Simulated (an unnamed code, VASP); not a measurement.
# Cross-check of Ti31O64 (V_Ti) between VASP and the unnamed code

One calculation is typed for both programs; each brings its own data sets. How far apart do they land? The cell is taken from a series of runs on this material, whose earlier steps may have relaxed, scaled, displaced or heated it; both programs get it as it stands.

Method: plane waves, with VASP 6.6.1 beside it; r2SCAN, in the unnamed code.

### 1. The starting structure

The cell holds 95 atoms: 31 Ti and 64 O. Its edges and angles: a = 9.092 Å, b = 11.028 Å, c = 9.789 Å, α = 90.0°, β = 90.0°, γ = 90.0°. It derives from TiO2 (TiO2 (Pbcn)). Nearest the centre at fractional (0.500, 0.412, 0.625): O75 at 2.00 Å, O40 at 2.01 Å, O42 at 2.16 Å, O65 at 2.17 Å, O93 at 2.22 Å, O62 at 2.23 Å, Ti27 at 2.92 Å, Ti31 at 2.92 Å.

### 2. VASP: single point, r2SCAN

With cell and atoms fixed, the geometry can't cause a difference; cores, projectors, grids and the points listed under the comparison can.

Lines of VASP's logs that name or quote its potential files are left out.

INCAR reads:

```
SYSTEM = Ti31O64
PREC = Accurate
ENCUT = 580
EDIFF = 1E-06
NELM = 120
ISMEAR = -1
SIGMA = 0.01
LREAL = Auto
ALGO = Normal
METAGGA = R2SCAN
LASPH = .TRUE.
NBANDS = 444
LORBIT = 11
LWAVE = .FALSE.
LCHARG = .FALSE.
ISIF = 2
ISYM = 0
GGA_COMPAT = .FALSE.
LMIXTAU = .TRUE.
```

POSCAR reads:

```
Ti31O64
1.0
    9.0921830200      0.0000000000      0.0000000000
    0.0000000000     11.0276845349      0.0000000000
    0.0000000000      0.0000000000      9.7892710761
Ti O
31 64
Direct
    0.2544237466      0.3348807099      0.3812221892
    0.9994372478      0.4104026252      0.1249529745
[... 2 atom lines left out ...]
    0.2536678641      0.3377409736      0.8729592768
    0.9996045680      0.4146186438      0.6244579151
    0.2568264079      0.1711348125      0.6183813118
[... 7 atom lines left out ...]
    0.2474895754      0.6636278172      0.6250660925
[... 1 atom line left out ...]
    0.7463448033      0.3371301644      0.3769756763
[... 2 atom lines left out ...]
    0.5014965845      0.0877396936      0.3730467474
    0.7445027890      0.3351607718      0.8686754226
    0.7421886688      0.1710766755      0.6311602303
    0.4978821820      0.0875923929      0.8764292635
[... 3 atom lines left out ...]
    0.5001180318      0.5761653608      0.3907587135
[... 2 atom lines left out ...]
    0.7502328277      0.6634838935      0.6241450025
    0.4990139360      0.5768652051      0.8588833514
    0.3631081340      0.3101520054      0.0428116618
    0.1124430634      0.4408012412      0.4589039353
    0.3858947116      0.4402773721      0.2908401940
[... 1 atom line left out ...]
    0.3644394171      0.1892482571      0.2891416898
[... 2 atom lines left out ...]
    0.1311845540      0.1886445776      0.4564249617
    0.3531485799      0.3011385269      0.5350683063
[... 1 atom line left out ...]
    0.3753515046      0.4478195610      0.8083143725
    0.1356855987      0.3109119419      0.7078552036
    0.3633633156      0.1909184607      0.7919149873
[... 1 atom line left out ...]
    0.3863392084      0.0585886985      0.5400226841
[... 5 atom lines left out ...]
    0.3622595338      0.6906828016      0.2919626712
[... 1 atom line left out ...]
    0.3877659132      0.5620941005      0.0447517091
[... 1 atom line left out ...]
    0.3623444174      0.8121682069      0.5407305492
[... 3 atom lines left out ...]
    0.3629693189      0.6929349388      0.7895094505
    0.1120117483      0.5602393568      0.7096388038
    0.3761449226      0.5681628961      0.5363086972
[... 2 atom lines left out ...]
    0.6255447525      0.4486094121      0.4415086070
[... 1 atom line left out ...]
    0.6357152970      0.3105184043      0.2074334661
[... 3 atom lines left out ...]
    0.6352755044      0.1913954783      0.4578362249
    0.8648775835      0.3099438044      0.5417936635
    0.6133202463      0.4404592131      0.9592744356
    0.8867431083      0.4403881232      0.7905875317
    0.6454509611      0.3012567787      0.7146197218
    0.8672064486      0.1885080518      0.7932748981
    0.6121410327      0.0586101443      0.7094297848
[... 1 atom line left out ...]
    0.6342166709      0.1895381272      0.9601509420
[... 5 atom lines left out ...]
    0.6097784962      0.5622649618      0.2051300596
[... 1 atom line left out ...]
    0.6350311922      0.6932165723      0.4600377573
[... 3 atom lines left out ...]
    0.6360450891      0.8122474839      0.7090486589
[... 1 atom line left out ...]
    0.6226686511      0.5679165727      0.7133204723
    0.8869845179      0.5600653836      0.5405562950
    0.6355766007      0.6910987698      0.9577896958
```

KPOINTS reads:

```
Points of the shifted mesh
8
Reciprocal
 0.2500000000  0.2500000000  0.2500000000 1
 0.2500000000  0.2500000000  0.7500000000 1
 0.2500000000  0.7500000000  0.2500000000 1
 0.2500000000  0.7500000000  0.7500000000 1
 0.7500000000  0.2500000000  0.2500000000 1
 0.7500000000  0.2500000000  0.7500000000 1
 0.7500000000  0.7500000000  0.2500000000 1
 0.7500000000  0.7500000000  0.7500000000 1
```

Potentials, in the order of the species: Ti_sv and O (PBE family, release 64).

Launch:

```console
$ export OMP_NUM_THREADS=3
$ mpirun -np 1 vasp_std
```

Numbers of over 12 decimals in the logs are rounded to 6 here.

What it wrote:

```text
[banner, memory and clock lines left out]
running    1 mpi-ranks, on    1 nodes
[...]
Offloading initialized ...    1 GPUs detected
[...]
|                                                                             |
|               ----> ADVICE to this user running VASP <----                  |
|                                                                             |
|     You enforced a specific xc type in the INCAR file but a different       |
|     [... a line on the potential file left out ...]
|     I HOPE YOU KNOW WHAT YOU ARE DOING!                                     |
|                                                                             |

 LDA part: xc-table for (None), standard interpolation
 POSCAR, INCAR and KPOINTS ok, starting setup
[...]
entering main loop
       N       E                     dE             d eps       ncg     rms          rms(c)
DAV:   1     0.139493347689E+05    0.13949E+05   -0.39180E+05  7112   0.224E+03
DAV:   2     0.195102582606E+04   -0.11998E+05   -0.11543E+05  7104   0.710E+02
DAV:   3    -0.119714368200E+04   -0.31482E+04   -0.30317E+04  8552   0.307E+02
DAV:   4    -0.154651631727E+04   -0.34937E+03   -0.34591E+03  9864   0.109E+02
[...]
DAV:  24    -0.108683986343E+04   -0.67409E-06   -0.12685E-05  7888   0.876E-03    0.629E-03
DAV:  25    -0.108683986446E+04   -0.10319E-05   -0.29463E-06  5024   0.528E-03    0.372E-03
DAV:  26    -0.108683986502E+04   -0.56100E-06   -0.10143E-06  4232   0.305E-03
   1 F= -.10868399E+04 E0= -.10868264E+04  d E =-.270168E-01
```

From OUTCAR (step 2):

```text
  FREE ENERGIE OF THE ION-ELECTRON SYSTEM (eV)
  ---------------------------------------------------
  free  energy   TOTEN  =     -1086.8398650180 eV

  energy  without entropy=    -1086.8128481682  energy(sigma->0) =    -1086.82635659
```

The run ends at a pressure of 3.08 GPa, with forces up to 0.50 eV/Å.

### 3. The unnamed code: single point, r2SCAN

The unnamed code runs on its PAW soft_1 files.

The same cell, functional, mesh and smearing now go to the unnamed code.

input.yaml reads:

```yaml
crystal:
  checkpoint: "../qm2.relax.run"
  host: checkpoint
basis:
  ecutwfc: 500
  xc_grid: 2
hamiltonian:
  xc: r2scan
  pseudopotentials: { kind: paw, paw: { folder: soft_1 } }
kpoints:
  mp_grid: { grid: [2, 2, 2], shift: [0.5, 0.5, 0.5] }
scf:
  occupations: { method: fermi_dirac, width: 0.01 }
  max_iter: 80
output:
  forces: true
  eigenvalues: true
  charged_corrections: { defect_position: [0.5, 0.412091, 0.625] }
checkpoint:
  read: "../qm2.relax.run"
  write: "../qm2.point_neutral.run"
  compress: false
  write_wavefunctions: false
  write_every: 100000
```

Launch:

```console
$ dft run input.yaml --threads 32 --pin off --max-ram 56524MiB --backend cuda --events-out ev --progress --plain --runs-dir out --max-vram 78GiB
```

What it wrote:

```text
checkpoint.read: the saved state was converged at a total charge of -2 e, and this run's is 0 e: a saved density that it takes is scaled to its electron count
crystal.checkpoint: the structure is that of <dir>, a `relax` run, at its step 11: its result, under r2scan at a charge of -2 e; 95 atoms read, 0 with a starting moment; this deck's charge is 0 e; crystal.structure_sha256 for this input is
Engine: dft, aarch64-unknown-linux-gnu
Pseudopotentials: kind: paw
Pseudopotential: Ti, paw, valence charge 12, recommended cutoff 500 eV (meta_gga), soft_1/Ti.paw
Pseudopotential: O, paw, valence charge 6, recommended cutoff 500 eV (meta_gga), soft_1/O.paw
Functional definition: r2SCAN
  parameter k0 = 0.174
  parameter k1 = 0.065
  parameter a1 = 4.9479
  exchange = r2scan_x(k0 = k0, k1 = k1, a1 = a1)
  correlation = r2scan_c
[...]
Crystal: 95 atoms, lattice volume = 981.528 Å³
Basis set: ecut = 500 eV, 24899 PW (Γ), exchange–correlation on 144×162×144 points (8 copies of the dense FFT grid, shifted against one another)
Bands: 473, of which v1, the nominal top of the filled ones, is band 378 counted from 1 (377 counted from 0)
Symmetry: 1 space group operations
Space group: P1 (ITA 1), of the structure as read, at distance tolerance 9.9e-5 Å
k-points: 4 of 8 (time reversal used)
Non-local potential: Ti, projectors of the file, l = 0: 3, l = 1: 2, l = 2: 3, l = 3: 1
Non-local potential: O, projectors of the file, l = 0: 2, l = 1: 2, l = 2: 1
PAW form: soft (Blöchl's): semilocal exchange-correlation on the pseudo side does not see the compensation charge
PAW frozen core: Ti, regenerated for the run's functional (the file was generated under x = pbe(κ = 0.804, μ = 0.219515), c = pbe(β = 0.066725))
PAW frozen core: O, regenerated for the run's functional (the file was generated under x = pbe(κ = 0.804, μ = 0.219515), c = pbe(β = 0.066725))
PAW one-centre angular grid: Ti, 590 points (default); XC on 160 Gauss nodes
PAW one-centre angular grid: O, 302 points (default); XC on 160 Gauss nodes
Initial density: read from a saved state, or passed on in memory by an earlier SCF of this step, an earlier step, the calling program or the single point that the run made first
Initial wavefunctions: pseudopotential atomic-orbital guess
[...]
Functional: x = r2scan, c = r2scan; τ floored in thin density (d = 2e-4 eV/Å³)
iter 1 solved again at ethr=2.92e-4 eV; its pass at ethr=3.10e-3 eV (dr2=2.21e0 eV) is discarded
SCF iter   1: F=—  HF=-114160.312746 eV  |F-HF|=—  |Δ(HF+E_count)|=         —  Δρ=1.11e-2  dr2=2.23e0  dr2_τ=5.16e-2  ethr=2.92e-4  ⟨swp⟩=3.0  Hψ=9200  notcnv=0
preconditioner: auto → LDOS  [insulator: Δε(μ)=0.031 eV  Ē_g=10.165 eV  σ=0.010 eV  W_gap=0.64  n_scr=282 (ndim 8)  ℏωp=26.7 eV  f_vac=0.023  D(μ)=35.76/eV (n_scr^D=278)  ε∞_Penn≈7.9  β→1.0]
SCF iter   2: F=—  HF=-114160.497206 eV  |F-HF|=—  |Δ(HF+E_count)|=   1.84e-1  Δρ=1.36e-2  dr2=2.00e0  dr2_τ=1.37e-1  ethr=2.92e-4  ⟨swp⟩=3.0  Hψ=4016  notcnv=0
SCF iter   3: F=—  HF=-114160.131302 eV  |F-HF|=—  |Δ(HF+E_count)|=   3.66e-1  Δρ=5.55e-3  dr2=4.09e-1  dr2_τ=5.84e-3  ethr=2.65e-4  ⟨swp⟩=2.0  Hψ=3023  notcnv=0
SCF iter   4: F=—  HF=-114160.100283 eV  |F-HF|=—  |Δ(HF+E_count)|=   3.10e-2  Δρ=2.44e-3  dr2=8.28e-2  dr2_τ=3.61e-3  ethr=5.41e-5  ⟨swp⟩=2.0  Hψ=3023  notcnv=0
SCF iter   5: F=—  HF=-114160.097841 eV  |F-HF|=—  |Δ(HF+E_count)|=   2.44e-3  Δρ=1.40e-3  dr2=2.60e-2  dr2_τ=9.20e-4  ethr=1.10e-5  ⟨swp⟩=2.0  Hψ=3032  notcnv=0
SCF iter   6: F=—  HF=-114160.086156 eV  |F-HF|=—  |Δ(HF+E_count)|=   1.17e-2  Δρ=1.04e-3  dr2=1.62e-2  dr2_τ=2.52e-4  ethr=3.44e-6  ⟨swp⟩=2.0  Hψ=2670  notcnv=0
[...]
SCF iter  17: F=—  HF=-114160.086324 eV  |F-HF|=—  |Δ(HF+E_count)|=   1.52e-7  Δρ=8.75e-6  dr2=1.09e-6  dr2_τ=2.40e-8  ethr=3.09e-10  ⟨swp⟩=2.0  Hψ=2219  notcnv=0
SCF iter  18: F=—  HF=-114160.086324 eV  |F-HF|=—  |Δ(HF+E_count)|=   7.69e-8  Δρ=4.74e-6  dr2=3.07e-7  dr2_τ=8.15e-9  ethr=1.44e-10  ⟨swp⟩=1.0  Hψ=1892  notcnv=0
SCF iter  19: F=-114160.086324 eV  HF=-114160.086324 eV  |F-HF|=8.13e-8  |Δ(HF+E_count)|=   8.29e-9  Δρ=2.71e-6  dr2=9.69e-8  dr2_τ=2.58e-9  ethr=1.32e-11  ⟨swp⟩=2.0  Hψ=5305  notcnv=0
SCF 1 converged in 19 iterations: F = -114160.086324 eV  dr2 = 9.69e-8
[...]
SCF converged after 19 iterations
[...]
k-point 3: bands = ["-50.3835", "-50.3784", "-50.3724", "-50.3724", "-50.3688", "-50.3672", "-50.3624", "-50.3567", "-50.3526", "-50.3459", "-50.3386", "-50.3281", "-50.3277", "-50.3229", "-50.3220", "-50.3190", "-50.3068", "-50.2968", "-50.2468", "-50.2403", "-50.2348", "-50.2255", "-50.2208", "-50.2089", "-50.1995", "-50.1596", "-50.1571", "-50.1208", "-50.1115", "-50.0936", "-50.0890", "-25.7348", "-25.7216", "- [...]
```

Wall time 4.5 s (1 × NVIDIA GB200 (shared by up to 2 runs) with 32 threads of Arm Neoverse V2, shared host); peak memory 1.5 GiB.

### 4. Side by side

Known differences besides the potentials themselves: VASP keeps PBE cores, the unnamed code makes them for the functional; the cutoff is 500 eV in the unnamed code and 580 eV in VASP (PREC = Accurate, projectors in real space); in our runs with r2SCAN, forces from VASP's data set Ti_sv part from the unnamed code's all-electron ones, so neither program is the reference here. Total energies have different zeros and are not compared.

Forces on 8 of the 95 atoms, those with the largest forces and the largest differences (eV/Å; atoms numbered as in POSCAR):

```
atom        unnamed x, y, z            VASP x, y, z
 Ti1  -0.067, 0.017, -0.184  -0.150, -0.034, -0.322
 Ti5  -0.190, -0.236, 0.083   -0.275, -0.400, 0.133
Ti11   -0.197, 0.261, 0.113    -0.265, 0.375, 0.086
Ti17  0.076, -0.171, -0.112   0.155, -0.331, -0.158
Ti26   0.250, 0.185, -0.067    0.318, 0.296, -0.040
 O40    0.101, 0.044, 0.076     0.252, 0.094, 0.182
 O54  0.185, -0.148, -0.063   0.254, -0.224, -0.122
 O75  -0.037, 0.028, -0.075   -0.184, 0.076, -0.180
```

The forces differ by 54 meV/Å r.m.s., which is 51.2 % of the r.m.s. force of 0.106 eV/Å (both taken over all components).

### 5. What came out

* r.m.s. force difference (single point, r2SCAN): 54 meV/Å

In words: The r.m.s. force difference is 54 meV/Å (single point, r2SCAN), beyond the 12 meV/Å picked in this series as the mark of a large difference. What causes the difference of the single point, r2SCAN pair stays open here. How closely two codes agree says nothing of how well the functional describes the real material.

[Lines on the potential files, build, host, timing and source positions are cut from VASP's logs without a mark.]

[Logs are printed without paths, hosts, clocks, repeated set-up lines and the standing remarks that a program may print on its own settings, such as how far it seeks lower states.]

[Hosts, paths, dates, database ids (printed as entryN), source tags and the programs' standing remarks are cut or masked in the printed files.]

[VASP runs that did not converge can be left out without a line of their own.]
